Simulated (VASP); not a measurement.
# BaCrF6 (R-3m) in VASP: single point with r2SCAN+U

Aim: the single point of BaCrF6 with r2SCAN+U.

Program: VASP 6.6.1. These are calculated values, not measurements. Logs are shortened: lines on timing, memory, paths and dates and some standing lists are left out, and cuts for length are marked.

### 1 The cell of the first run

The structure is trigonal, space group R-3m (No. 166). The conventional cell has a = 7.340 Å, b = 7.340 Å, c = 7.148 Å, α = 90.00°, β = 90.00°, γ = 120.00°. Ba (site symmetry -3m) has 12 F at 2.71 to 3.00 Å and 2 Cr at 3.57 Å within 3.6 Å. Within 2.4 Å of F (site symmetry m) lie 1 Cr at 1.83 Å. Within 2.4 Å of Cr (site symmetry -3m) lie 6 F at 1.83 Å.

### 2 Single point, r2SCAN+U

POSCAR reads:

```
BaCrF6
1.0
    3.6698125800      2.1187658900      2.3827740500
   -3.6698125800      2.1187658900      2.3827740500
    0.0000000000     -4.2375317900      2.3827740500
Ba F Cr
1 6 1
Direct
    0.5000000000      0.5000000000      0.5000000000
    0.2600000000      0.8970000000      0.2600000000
    0.2600000000      0.2600000000      0.8970000000
    0.8970000000      0.2600000000      0.2600000000
    0.7400000000      0.1030000000      0.7400000000
    0.1030000000      0.7400000000      0.7400000000
    0.7400000000      0.7400000000      0.1030000000
    0.0000000000      0.0000000000      0.0000000000
```

INCAR.step1 reads:

```
PREC     = Accurate       # precision mode
ENCUT    = 520            # plane-wave cutoff, eV
ISMEAR   = -1             # smearing method
SIGMA    = 0.0403         # smearing width, eV
LREAL    = False          # projectors in reciprocal space
LASPH    = True           # aspherical terms in the spheres
NELM     = 150            # most SCF steps
LMAXMIX  = 4              # l up to which the mixer works
LDAU     = True           # DFT+U
LDAUTYPE = 2            
LDAUL    = -1 -1 2        # shell
LDAUU    = 0 0 3.64       # U, eV
LDAUJ    = 0 0 0        
NBANDS   = 42             # bands
GGA      = PE             # functional
ALGO     = Normal         # electronic algorithm
EDIFF    = 1E-4           # SCF threshold, eV
LWAVE    = True           # write WAVECAR
LCHARG   = False          # write CHGCAR
```

INCAR.step2 reads:

```
PREC     = Accurate       # precision mode
ENCUT    = 520            # plane-wave cutoff, eV
EDIFF    = 1E-6           # SCF threshold, eV
ISMEAR   = -1             # smearing method
SIGMA    = 0.0403         # smearing width, eV
LREAL    = False          # projectors in reciprocal space
LASPH    = True           # aspherical terms in the spheres
NELM     = 150            # most SCF steps
ALGO     = Normal         # electronic algorithm
ISIF     = 2              # what is computed and relaxed
LWAVE    = False          # write WAVECAR
LCHARG   = False          # write CHGCAR
LMAXMIX  = 4              # l up to which the mixer works
LDAU     = True           # DFT+U
LDAUTYPE = 2            
LDAUL    = -1 -1 2        # shell
LDAUU    = 0 0 3.64       # U, eV
LDAUJ    = 0 0 0        
LDAUPRINT= 1            
METAGGA  = R2SCAN         # meta-GGA
LMIXTAU  = True         
NBANDS   = 42             # bands
ISTART   = 1
```

KPOINTS reads:

```
regular mesh
0
Gamma
  4 4 4
```

Potentials or basis: VASP PAW PBE potentials, release 64 (Ba_sv, F, Cr_pv).

Started as:

```bash
$ cat potpaw_PBE.64/Ba_sv/POTCAR potpaw_PBE.64/F/POTCAR potpaw_PBE.64/Cr_pv/POTCAR > POTCAR
$ cp INCAR.step1 INCAR
$ mpirun -np 1 vasp_std > vasp.out
$ cp INCAR.step2 INCAR
$ mpirun -np 1 vasp_std > vasp.out
```

OUTCAR:

```text
PREC = Accurate
   ENCUT = 520
   EDIFF = 1E-6
   ISMEAR = -1
   LREAL = False
   LASPH = True
   NELM = 150
   ISIF = 2
   METAGGA = R2SCAN
   ISTART = 1

 ion  position               nearest neighbor table
   1  0.500  0.500  0.500-   3 2.71   7 2.71   4 2.71   5 2.71   6 2.71   2 2.71   7 3.00   3 3.00
                             6 3.00   5 3.00   2 3.00   4 3.00   8 3.57   8 3.57
   2  0.260  0.897  0.260-   8 1.83   1 2.71   1 3.00
   3  0.260  0.260  0.897-   8 1.83   1 2.71   1 3.00
   4  0.897  0.260  0.260-   8 1.83   1 2.71   1 3.00
   5  0.740  0.103  0.740-   8 1.83   1 2.71   1 3.00
   6  0.103  0.740  0.740-   8 1.83   1 2.71   1 3.00
   7  0.740  0.740  0.103-   8 1.83   1 2.71   1 3.00
   8  0.000  0.000  0.000-   3 1.83   7 1.83   4 1.83   5 1.83   6 1.83   2 1.83   1 3.57   1 3.57

  LATTYP: Found a trigonal (rhomboedric) cell.
 ALAT       =     4.8615108603
 COS(alpha) =    -0.1396582979

  Lattice vectors:

 A1 = (   3.6698125800,   2.1187658900,   2.3827740500)
 A2 = (  -3.6698125800,   2.1187658900,   2.3827740500)
 A3 = (   0.0000000000,  -4.2375317900,   2.3827740500)

Analysis of symmetry for initial positions (statically):
=====================================================================
 Subroutine PRICEL returns:
 Original cell was already a primitive cell.

 Routine SETGRP: Setting up the symmetry group for a
 trigonal (rhombohedral) supercell.

 Subroutine GETGRP returns: Found 12 space group operations
 (whereof 12 operations were pure point group operations)
 out of a pool of 12 trial point group operations.

The static configuration has the point symmetry D_3d.

Analysis of symmetry for dynamics (positions and initial velocities):
=====================================================================
 Subroutine PRICEL returns:
 Original cell was already a primitive cell.

 Routine SETGRP: Setting up the symmetry group for a
 trigonal (rhombohedral) supercell.

 Subroutine GETGRP returns: Found 12 space group operations
 (whereof 12 operations were pure point group operations)
 out of a pool of 12 trial point group operations.

The dynamic configuration has the point symmetry D_3d.

 Subroutine INISYM returns: Found 12 space group operations
 (whereof 12 operations are pure point group operations),
 and found     1 'primitive' translations

----------------------------------------------------------------------------------------

                                     Primitive cell

  volume of cell :     111.1632

  direct lattice vectors                    reciprocal lattice vectors
     3.669812580  2.118765890  2.382774050     0.136246740  0.078662143  0.139892968
    -3.669812580  2.118765890  2.382774050    -0.136246740  0.078662143  0.139892968
     0.000000000 -4.237531790  2.382774050     0.000000000 -0.157324287  0.139892968

  length of vectors
     4.861512670  4.861512670  4.861510860     0.210525413  0.210525413  0.210525470

  position of ions in fractional coordinates (direct lattice)
     0.500000000  0.500000000  0.500000000
     0.260000000  0.897000000  0.260000000
     0.260000000  0.260000000  0.897000000
     0.897000000  0.260000000  0.260000000
     0.740000000  0.103000000  0.740000000
     0.103000000  0.740000000  0.740000000
     0.740000000  0.740000000  0.103000000
     0.000000000  0.000000000  0.000000000

  ion indices of the primitive-cell ions
   primitive index   ion index
                 1           1
                 2           2
                 3           3
                 4           4
[... 55 lines left out ...]
   PREC   = accura    normal or accurate (medium, high low for compatibility)
   ISTART =      1    job   : 0-new  1-cont  2-samecut
   ICHARG =      0    charge: 1-file 2-atom 10-const
   ISPIN  =      1    spin polarized calculation?
   LNONCOLLINEAR =      F non collinear calculations
   LSORBIT =      F    spin-orbit coupling
   LASPH  =      T    aspherical Exc in radial PAW
   ENCUT  =  520.0 eV  38.22 Ry    6.18 a.u.   9.04  9.04  9.04*2*pi/ulx,y,z
   NELM   =    150;   NELMIN=  2; NELMDL=  0     # of ELM steps
   EDIFF  = 0.1E-05   stopping-criterion for ELM
   LREAL  =      F    real-space projection
   EDIFFG = 0.1E-04   stopping-criterion for IOM
   NSW    =      0    number of steps for IOM
   IBRION =     -1    ionic relax: 0-MD 1-quasi-New 2-CG
   NFREE  =      0    steps in history (QN), initial steepest desc. (CG)
   ISIF   =      2    stress and relaxation
   ISYM   =      2    0-nonsym 1-usesym 2-fastsym
   POTIM  = 0.5000    time-step for ionic-motion
   TEBEG  =    0.0;   TEEND  =   0.0 temperature during run
   PSTRESS=    0.0 pullay stress
   NELECT =      64.0000    total number of electrons
   NUPDOWN=      -1.0000    fix difference up-down
   EMIN   =  10.00;   EMAX   =-10.00  energy-range for DOS
   EFERMI =   0.00;   METHOD = LEGACY
   ISMEAR =    -1;   SIGMA  =   0.04  broadening in eV -4-tet -1-fermi 0-gaus
   EFERMI_NEDOS =   21; number of points for ismear=-14 and -15
   IALGO  =     38    algorithm
   IMIX   =      4    mixing-type and parameters
     AMIX     =   0.40;   BMIX     =  1.00
     AMIX_MAG =   1.60;   BMIX_MAG =  1.00
  volume/ion in A,a.u.               =      13.90        93.77
  Fermi-wavevector in a.u.,A,eV,Ry     =   1.361908  2.573633 25.236003  1.854794
  Thomas-Fermi vector in A             =   2.488444
   LORBIT       =      0    0 simple, 1 ext, 2 COOP (PROOUT), +10 PAW based schemes
 LDA+U is selected, type is set to LDAUTYPE =  2
   angular momentum for each species LDAUL =    -1   -1    2
   U (eV)           for each species LDAUU =   0.0  0.0  3.6
   J (eV)           for each species LDAUJ =   0.0  0.0  0.0
   METAGGA = R2SCAN    functional components
   LHFCALC =     F    Hartree Fock is set to
   AEXX    =    0.0000 exact exchange contribution
   IVDW    =     0    specifies the selected vdW correction
   LEPSILON=     F    determine dielectric tensor
   LRPA    =     F    only Hartree local field effects (RPA)
 non-spin polarized calculation
  energy-cutoff  :      520.00
  volume of cell :      111.16
 maximum number of plane-waves:      3026
   NGX = 19   NGY = 19   NGZ = 19

atom =   8  type =  3  l = 2

 onsite density matrix

spin component  1

  0.2378  0.0000 -0.0000 -0.1072 -0.0000
  0.0000  0.2443  0.0000  0.0000 -0.1072
 -0.0000  0.0000  0.9500  0.0000 -0.0000
 -0.1072  0.0000  0.0000  0.2443 -0.0000
 -0.0000 -0.1072 -0.0000 -0.0000  0.2378

spin component  2

  0.2378  0.0000 -0.0000 -0.1072 -0.0000
  0.0000  0.2443  0.0000  0.0000 -0.1072
 -0.0000  0.0000  0.9500  0.0000 -0.0000
 -0.1072  0.0000  0.0000  0.2443 -0.0000
 -0.0000 -0.1072 -0.0000 -0.0000  0.2378

 occupancies and eigenvectors

  o =  0.1338  v =  0.0000  0.6963  0.0000 -0.0000  0.7178  0.0000  0.0000  0.0000  0.0000  0.0000      0.0000  0.0000  0.0000  0.0000  0.0000  0.0000  0.0000  0.0000  0.0000  0.0000
  o =  0.1338  v =  0.0000  0.0000  0.0000  0.0000  0.0000  0.0000  0.6963  0.0000 -0.0000  0.7178      0.0000  0.0000  0.0000  0.0000  0.0000  0.0000  0.0000  0.0000  0.0000  0.0000
  o =  0.1338  v =  0.0000  0.0000  0.0000  0.0000  0.0000 -0.7178  0.0000 -0.0000 -0.6963 -0.0000      0.0000  0.0000  0.0000  0.0000  0.0000  0.0000  0.0000  0.0000  0.0000  0.0000
  o =  0.1338  v = -0.7178  0.0000 -0.0000 -0.6963 -0.0000  0.0000  0.0000  0.0000  0.0000  0.0000      0.0000  0.0000  0.0000  0.0000  0.0000  0.0000  0.0000  0.0000  0.0000  0.0000
  o =  0.3483  v =  0.0000 -0.7178  0.0000  0.0000  0.6963  0.0000  0.0000  0.0000  0.0000  0.0000      0.0000  0.0000  0.0000  0.0000  0.0000  0.0000  0.0000  0.0000  0.0000  0.0000
  o =  0.3483  v =  0.0000  0.0000  0.0000  0.0000  0.0000  0.0000 -0.7178  0.0000  0.0000  0.6963      0.0000  0.0000  0.0000  0.0000  0.0000  0.0000  0.0000  0.0000  0.0000  0.0000
  o =  0.3483  v = -0.6963  0.0000  0.0000  0.7178  0.0000  0.0000  0.0000  0.0000  0.0000  0.0000      0.0000  0.0000  0.0000  0.0000  0.0000  0.0000  0.0000  0.0000  0.0000  0.0000
  o =  0.3483  v =  0.0000  0.0000  0.0000  0.0000  0.0000 -0.6963  0.0000  0.0000  0.7178  0.0000      0.0000  0.0000  0.0000  0.0000  0.0000  0.0000  0.0000  0.0000  0.0000  0.0000
  o =  0.9500  v =  0.0000  0.0000  1.0000 -0.0000 -0.0000  0.0000  0.0000  0.0000  0.0000  0.0000      0.0000  0.0000  0.0000  0.0000  0.0000  0.0000  0.0000  0.0000  0.0000  0.0000
  o =  0.9500  v =  0.0000  0.0000  0.0000  0.0000  0.0000  0.0000  0.0000  1.0000 -0.0000 -0.0000      0.0000  0.0000  0.0000  0.0000  0.0000  0.0000  0.0000  0.0000  0.0000  0.0000

 number of electron      64.0000060 magnetization

 Free energy of the ion-electron system (eV)
  ---------------------------------------------------
  ext. energy  EPLUGINS =         0.00000000
  ---------------------------------------------------
  free energy    TOTEN  =       -82.41054946 eV

  energy without entropy =      -82.41054946  energy(sigma->0) =      -82.41054946

 E-fermi :   0.7786     XC(G=0): -10.2380

 val. band max:       -0.2722728387   @ k =   0.5000  -0.0000   0.0000
 cond. band min:       1.8486900494   @ k =   0.0000   0.0000   0.0000
 fundamental gap:      2.1209628881
 Fermi energy:         0.7786387493

 k-point     1 :       0.0000    0.0000    0.0000
  band No.  band energies     occupation
      1     -46.0704      2.00000
      2     -46.0704      2.00000
      3     -44.9658      2.00000
      4     -25.6814      2.00000
      5     -23.6675      2.00000
      6     -23.1432      2.00000
[... 574 lines left out ...]
     41       9.6968      0.00000
     42       9.6968      0.00000

------------------------ aborting loop because EDIFF is reached ----------------------------------------

  FORCE on cell =-STRESS in cart. coord.  units (eV):
  Direction    XX          YY          ZZ          XY          YZ          ZX
  --------------------------------------------------------------------------------------
  -------------------------------------------------------------------------------------
  Total        0.5935608      0.5935600      1.3100071      0.0000000     -0.0000000      0.0000000
  in kB        8.5548981      8.5548869     18.8809245      0.0000000     -0.0000000      0.0000000
  external PRESSURE =      11.9969031 kB  Pullay stress =       0.0000000 kB

 VOLUME and BASIS-vectors are now :
 -----------------------------------------------------------------------------
  energy-cutoff  :      520.00
  volume of cell :      111.16
      direct lattice vectors                 reciprocal lattice vectors
     3.669812580  2.118765890  2.382774050     0.136246740  0.078662143  0.139892968
    -3.669812580  2.118765890  2.382774050    -0.136246740  0.078662143  0.139892968
     0.000000000 -4.237531790  2.382774050     0.000000000 -0.157324287  0.139892968

 POSITION                                       TOTAL-FORCE (eV/Angst)
 -----------------------------------------------------------------------------------
      0.00000     -0.00000      3.57416         0.000000      0.000000      0.000000
     -2.33767      1.34965      3.37639        -0.207273      0.119669      0.407554
      0.00000     -2.69931      3.37639         0.000000     -0.239338      0.407554
      2.33767      1.34965      3.37639         0.207273      0.119669      0.407554
      2.33767     -1.34965      3.77193         0.207273     -0.119669     -0.407554
     -2.33767     -1.34965      3.77193        -0.207273     -0.119669     -0.407554
      0.00000      2.69931      3.77193         0.000000      0.239338     -0.407554
      0.00000      0.00000      0.00000         0.000000      0.000000      0.000000
 -----------------------------------------------------------------------------------
    total drift:                               -0.000000      0.000000     -0.000000

  FREE ENERGIE OF THE ION-ELECTRON SYSTEM (eV)
  ---------------------------------------------------
  free  energy   TOTEN  =       -82.4105494643 eV

  energy  without entropy=      -82.4105494643  energy(sigma->0) =      -82.41054946
```

Run time: 2.1 min. Hardware: 1 thread of Intel Xeon 6975P-C (Granite Rapids), shared host; peak memory 0.24 GiB.

Results:

| Property | Result |
| --- | --- |
| Free energy | -82.4105 eV |
| Pressure | 1.2 GPa |
| Largest force | 0.473 eV/Å |
| Band gap on the k mesh | 2.12 eV (least direct gap 2.14 eV) |

Forces in eV/Å, atoms in the order of the input:
```
Ba   0.000  0.000  0.000
F   -0.207  0.120  0.408
F    0.000 -0.239  0.408
F    0.207  0.120  0.408
F    0.207 -0.120 -0.408
F   -0.207 -0.120 -0.408
F    0.000  0.239 -0.408
Cr   0.000  0.000  0.000
```

Levels at points of the mesh, in eV from the valence-band top:
| k point | band 30 | band 31 | band 32 | band 33 | band 34 | band 35 |
| --- | --- | --- | --- | --- | --- | --- |
| (0.00, 0.00, 0.00) | -1.98 | -1.48 | -0.02 | 2.12 | 2.12 | 3.18 |
| (0.50, 0.00, 0.00) | -2.00 | -1.76 | 0.00 | 2.23 | 2.29 | 3.18 |
| (0.50, 0.50, 0.00) | -2.15 | -1.93 | -0.16 | 2.22 | 2.40 | 3.18 |
| (0.50, 0.50, 0.50) | -2.11 | -2.07 | -0.18 | 2.36 | 2.36 | 3.17 |

Eigenvalues of the final occupation matrices:
| site | spin | trace | eigenvalues |
| --- | --- | --- | --- |
| site 8 d | 1 | 1.91 | 0.13 0.13 0.35 0.35 0.95 |
| site 8 d | 2 | 1.91 | 0.13 0.13 0.35 0.35 0.95 |

Caveat: the PAW data sets were made with another functional, which shifts forces and pressure a little; spin-orbit coupling is left out, which moves the levels of the heavy elements. Spin polarisation is off, so any magnetic state and its effect on volume and gap are missing.
